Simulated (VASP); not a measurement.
# MnO2 (Pyrolusite): X-ray absorption with a core hole, part 2 of 3

Wanted: the near-edge structure of MnO2 (Pyrolusite). The cell has space group P4_2/mnm. The start is a cell from a database of measured crystal structures.

VASP 6.6.1, plane waves and PAW; the level of theory is named at each step.

Still holding for the runs below: The magnetic state follows from one typed start and may not be the lowest. The k-mesh is coarse for a metal. Oxides and halides of Mn are often magnetic insulators, and a metal at this level, without U or exact exchange, may be an artefact.

So far: The starting structure; Supercell without a hole.

### Step 3. K edge, Wyckoff site O f, full hole, excited electron kept

This step: supercell core-hole method, PBE, full hole, excited electron kept, spin-polarised from an antiferromagnetic start; plane waves and PAW (O, Mn_pv, O) (VASP 6.6.1).

One core electron of the first atom, a species of its own in POSCAR, is moved to the lowest empty state, so the cell stays neutral. NBANDS covers the range above the edge.

Input file INCAR:

```
SYSTEM = MnO2
PREC = Accurate
ENCUT = 400
EDIFF = 1E-06
NELM = 100
ISMEAR = 0
SIGMA = 0.05
LREAL = .FALSE.
ALGO = Normal
GGA = PE
NBANDS = 120
ISPIN = 2
MAGMOM = 0 4 4 -4 -4 0 0 0 0 0 0 0
LASPH = .TRUE.
LMAXMIX = 4
LWAVE = .FALSE.
LCHARG = .FALSE.
KPAR = 2
ICORELEVEL = 2
CLNT = 1
CLN = 1
CLL = 0
CLZ = 1
CH_LSPEC = .TRUE.
CH_NEDOS = 1500
CH_SIGMA = 0.5
```

Input file POSCAR:

```
MnO2
1.0
    4.3983000000      0.0000000000      2.8730000000
    0.0000000000      4.3983000000      2.8730000000
   -4.3983000000      0.0000000000      2.8730000000
O Mn O
1 4 7
Direct
    0.5551500000      0.1948500000      0.7500000000
    0.2500000000      0.5000000000      0.7500000000
    0.7500000000      0.5000000000      0.2500000000
    0.0000000000      0.0000000000      0.0000000000
    0.5000000000      0.0000000000      0.5000000000
    0.0551500000      0.1948500000      0.2500000000
    0.0000000000      0.6948500000      0.3051500000
    0.5000000000      0.6948500000      0.8051500000
    0.9448500000      0.8051500000      0.7500000000
    0.4448500000      0.8051500000      0.2500000000
    0.0000000000      0.3051500000      0.6948500000
    0.5000000000      0.3051500000      0.1948500000
```

Input file KPOINTS:

```
Automatic mesh
0
Gamma
3 3 3
0 0 0
```

Potentials, in the order of the species: O, Mn_pv and O (PBE family, release 64).

Started as:

```
> mpirun -np 8 vasp_std
```

What it wrote:

```text
[banner, memory and clock lines left out]
running    8 mpi-ranks, on    1 nodes
 distrk:  each k-point on    4 cores,    2 groups
 distr:  one band on    1 cores,    4 groups

 POSCAR found type information on POSCAR O MnO
 POSCAR found :  3 types and      12 ions
|                                                                             |
|           W    W    AA    RRRRR   N    N  II  N    N   GGGG   !!!           |
|           W    W   A  A   R    R  NN   N  II  NN   N  G    G  !!!           |
|           W    W  A    A  R    R  N N  N  II  N N  N  G       !!!           |
|           W WW W  AAAAAA  RRRRR   N  N N  II  N  N N  G  GGG   !            |
|           WW  WW  A    A  R   R   N   NN  II  N   NN  G    G                |
|           W    W  A    A  R    R  N    N  II  N    N   GGGG   !!!           |
|                                                                             |
|     For optimal performance we recommend to set                             |
|       NCORE = 2 up to number-of-cores-per-socket                            |
|     NCORE specifies how many cores store one orbital (NPAR=cpu/NCORE).      |
|     This setting can greatly improve the performance of VASP for DFT.       |
|     The default, NCORE=1 might be grossly inefficient on modern             |
|     multi-core architectures or massively parallel machines. Do your        |
|     Unfortunately you need to use the default for GW and RPA                |
|     calculations (for HF NCORE is supported but not extensively tested      |
|     yet).                                                                   |
|                                                                             |

 LDA part: xc-table for (Slater+PW92), standard interpolation
 POSCAR, INCAR and KPOINTS ok, starting setup
 FFT: planning ... GRIDC
 FFT: planning ... GRID_SOFT
 FFT: planning ... GRID
 WAVECAR not read
 entering main loop
       N       E                     dE             d eps       ncg     rms          rms(c)
DAV:   1     0.932457343630E+03    0.93246E+03   -0.36784E+04  3880   0.862E+02
DAV:   2    -0.160925192129E+03   -0.10934E+04   -0.98600E+03  3840   0.297E+02
DAV:   3    -0.271707861687E+03   -0.11078E+03   -0.10610E+03  4296   0.107E+02
DAV:   4    -0.273705740097E+03   -0.19979E+01   -0.19908E+01  4264   0.144E+01
DAV:   5    -0.273717040597E+03   -0.11301E-01   -0.11296E-01  4688   0.106E+00    0.660E+01
DAV:   6    -0.247722218948E+03    0.25995E+02   -0.38471E+01  5056   0.578E+01    0.646E+01
DAV:   7    -0.239443190762E+03    0.82790E+01   -0.12453E+02  4368   0.598E+01    0.301E+01
DAV:   8    -0.235495590052E+03    0.39476E+01   -0.10149E+01  4616   0.161E+01    0.235E+01
DAV:   9    -0.233533222565E+03    0.19624E+01   -0.19581E+01  4312   0.122E+01    0.130E+01
DAV:  10    -0.232844257054E+03    0.68897E+00   -0.17480E+00  4504   0.677E+00    0.730E+00
DAV:  11    -0.232901764302E+03   -0.57507E-01   -0.70013E-01  4408   0.495E+00    0.507E+00
DAV:  12    -0.232887568731E+03    0.14196E-01   -0.31776E-01  4288   0.262E+00    0.266E+00
DAV:  13    -0.232891536285E+03   -0.39676E-02   -0.50278E-02  4408   0.135E+00    0.125E+00
DAV:  14    -0.232888347246E+03    0.31890E-02   -0.14592E-02  4248   0.788E-01    0.429E-01
DAV:  15    -0.232888487203E+03   -0.13996E-03   -0.14548E-03  4360   0.259E-01    0.159E-01
DAV:  16    -0.232888579961E+03   -0.92757E-04   -0.53531E-04  4240   0.103E-01    0.654E-02
DAV:  17    -0.232888584938E+03   -0.49778E-05   -0.66103E-05  4344   0.535E-02    0.348E-02
DAV:  18    -0.232888590968E+03   -0.60296E-05   -0.16885E-05  4176   0.223E-02    0.120E-02
DAV:  19    -0.232888591319E+03   -0.35103E-06   -0.16946E-06  3712   0.730E-03
   1 F= -.23288859E+03 E0= -.23288736E+03  d E =-.247078E-02  mag=     0.1069
 Starting Core_Hole_Spec
 Ending Core_Hole_Spec
```

Wall time 37 s (8 MPI ranks of Intel Xeon Platinum 8488C (Sapphire Rapids), shared host); peak memory 1.4 GiB.

OUTCAR, selected parts (step 3):

```text
 Found      8 irreducible k-points:

   k-points           NKPTS =      8   k-points in BZ     NKDIM =      8   number of bands    NBANDS=    120

   NELECT =     101.0000    total number of electrons

 the core state eigenenergies are
   1-  1s   -566.1470
   2-  1s  -6418.4815  2s   -733.5932  2p   -619.8081  3s    -74.7242
   3-  1s  -6418.4634  2s   -733.6139  2p   -619.8265  3s    -74.6503
   4-  1s  -6418.4904  2s   -733.5962  2p   -619.8116  3s    -74.7343
   5-  1s  -6418.4904  2s   -733.5962  2p   -619.8116  3s    -74.7343
   6-  1s   -500.3794
   7-  1s   -500.4181
   8-  1s   -500.4181
   9-  1s   -500.5221
  10-  1s   -500.6944
  11-  1s   -500.4181
  12-  1s   -500.4181

 E-fermi :   5.9905

 spin component 1
 k-point     1 :       0.0000    0.0000    0.0000
  band No.  band energies     occupation
    ...
     48       4.6325      1.00000
     49       4.9327      1.00000
     50       4.9451      1.00000
     51       5.2867      1.00000
     52       5.9187      0.97878
     53       6.5547      0.00000
     54       6.5607      0.00000
     55       6.6063      0.00000
     56       6.9135      0.00000
     57       7.4476      0.00000
    ...

 k-point     2 :       0.3333    0.0000    0.0000
  band No.  band energies     occupation
    ...
     46       3.9605      1.00000
     47       4.3144      1.00000
     48       4.4225      1.00000
     49       4.6815      1.00000
     50       4.7250      1.00000
     51       6.2375      0.00000
     52       6.3447      0.00000
     53       6.4474      0.00000
     54       6.8217      0.00000
     55       6.9680      0.00000
    ...

 k-point     3 :       0.0000    0.0000    0.3333
  band No.  band energies     occupation
    ...
     47       4.3014      1.00000
     48       4.5387      1.00000
     49       4.8697      1.00000
     50       5.0760      1.00000
     51       5.5622      1.00000
     52       6.0883      0.00284
     53       6.4607      0.00000
     54       6.7026      0.00000
     55       6.9344      0.00000
     56       7.0141      0.00000
    ...

 k-point     4 :       0.0000    0.3333    0.0000
  band No.  band energies     occupation
    ...
     46       3.9873      1.00000
     47       3.9948      1.00000
     48       4.2606      1.00000
     49       4.5568      1.00000
     50       4.9507      1.00000
     51       6.0207      0.19592
     52       6.4771      0.00000
     53       6.5039      0.00000
     54       6.6582      0.00000
     55       6.8285      0.00000
    ...

  Total       -2.6189749     -2.6189749     -2.8349342     -2.7855789     -0.0000000      0.0000000
  in kB      -37.7490993    -37.7490993    -40.8618706    -40.1504785     -0.0000000      0.0000000
  external PRESSURE =     -38.7866898 kB  Pullay stress =       0.0000000 kB

 POSITION                                       TOTAL-FORCE (eV/Angst)
 -----------------------------------------------------------------------------------
     -0.85701      0.85701      4.30950        -0.599062      0.599062     -0.000000
     -2.19915      2.19915      4.30950        -2.164649      2.164649     -0.000000
      2.19915      2.19915      4.30950         0.319387     -0.319387     -0.000000
      0.00000      0.00000      0.00000         1.272244     -1.272244      2.306837
      0.00000      0.00000      2.87300         1.272244     -1.272244     -2.306837
     -0.85701      0.85701      1.43650        -0.214889      0.214889     -0.000000
     -1.34214      3.05616      2.87300         0.324973      0.219442      0.045075
     -1.34214      3.05616      5.74600         0.324973      0.219442     -0.045075
      0.85701      3.54129      7.18250         0.224837     -0.224837     -0.000000
      0.85701      3.54129      4.30950        -0.321174      0.321174     -0.000000
     -3.05616      1.34214      2.87300        -0.219442     -0.324973      0.045075
      1.34214      1.34214      2.87300        -0.219442     -0.324973     -0.045075
 -----------------------------------------------------------------------------------
    total drift:                               -0.000137      0.000137      0.000001

  FREE ENERGIE OF THE ION-ELECTRON SYSTEM (eV)
  ---------------------------------------------------
  free  energy   TOTEN  =      -232.8885913191 eV

  energy  without entropy=     -232.8861205370  energy(sigma->0) =     -232.88735593

[... 8 parts as in an earlier step ...]

[... 8 further parts left out ...]
```

This step gave:

| Item | Value |
| --- | --- |
| free energy (TOTEN) | -232.8886 eV |
| energy at zero smearing | -232.8874 eV |
| Fermi energy | 5.990 eV |
| pressure | -3.879 GPa |
| moment of the cell, from the last line of the log | 0.1069 μB |

The imaginary dielectric function times 10^5 has structure finer than the step of the table below, so its rows give means over 1 eV, whole bins alone (the curve runs from 516 to 561 eV). Peaks (eV: height): xx 521.7: 29.1, 535.5: 49.1, 546.3: 24.3, 549.6: 16.8; zz 523.1: 37.9, 532.3: 40.4, 534.5: 52.3, 542.8: 15.1, 553.8: 20.0.

Smoothed further by a Gaussian, to a width of roughly 1 to 1.2 eV in all; heights scale with one over the cell volume; the energy axis is the program's own, and the fall at its high end is where NBANDS ends. Imaginary dielectric function times 10^5 against photon energy; means over each step:

```
photon energy (eV)       xx       zz
               518   3.5e-4   2.3e-4
               519    0.109   0.0868
               520     4.21     4.00
               521     20.7     22.6
               522     26.7     34.8
               523     24.3     36.8
               524     16.0     18.0
               525     1.99     1.63
               526   0.0347   0.0153
               527  0.00963  0.00434
               528    0.550    0.557
               529     2.99     3.40
               530     7.05     6.93
               531     20.2     21.7
               532     23.1     35.4
               533     22.5     35.3
               534     26.0     46.8
               535     42.1     46.5
               536     45.3     28.9
               537     35.5     14.7
               538     15.4     7.07
               539     10.2     4.94
               540     4.93     3.54
               541     5.98     7.90
               542     6.59     10.4
               543     5.62     14.3
               544     6.20     10.3
               545     13.6     5.79
               546     21.5     8.30
               547     15.1     9.76
               548     8.19     7.96
               549     12.6     8.28
               550     14.1     8.13
               551     7.08     8.36
               552     7.47     9.60
               553     8.98     14.4
               554     8.17     18.1
               555     3.41     10.0
               556    0.405     1.73
               557  0.00451   0.0343
               558        0        0
```

The smoothed xx curve reaches a tenth of its top at about 520 eV.

[end of part 2 of 3]

[Lines on the potential files, build, host, timing and source positions are cut from VASP's logs without a mark.]

[Logs are printed without paths, hosts, clocks, repeated set-up lines and the standing remarks that a program may print on its own settings, such as how far it seeks lower states.]

[Hosts, paths, dates, database ids (printed as entryN), source tags and the programs' standing remarks are cut or masked in the printed files.]
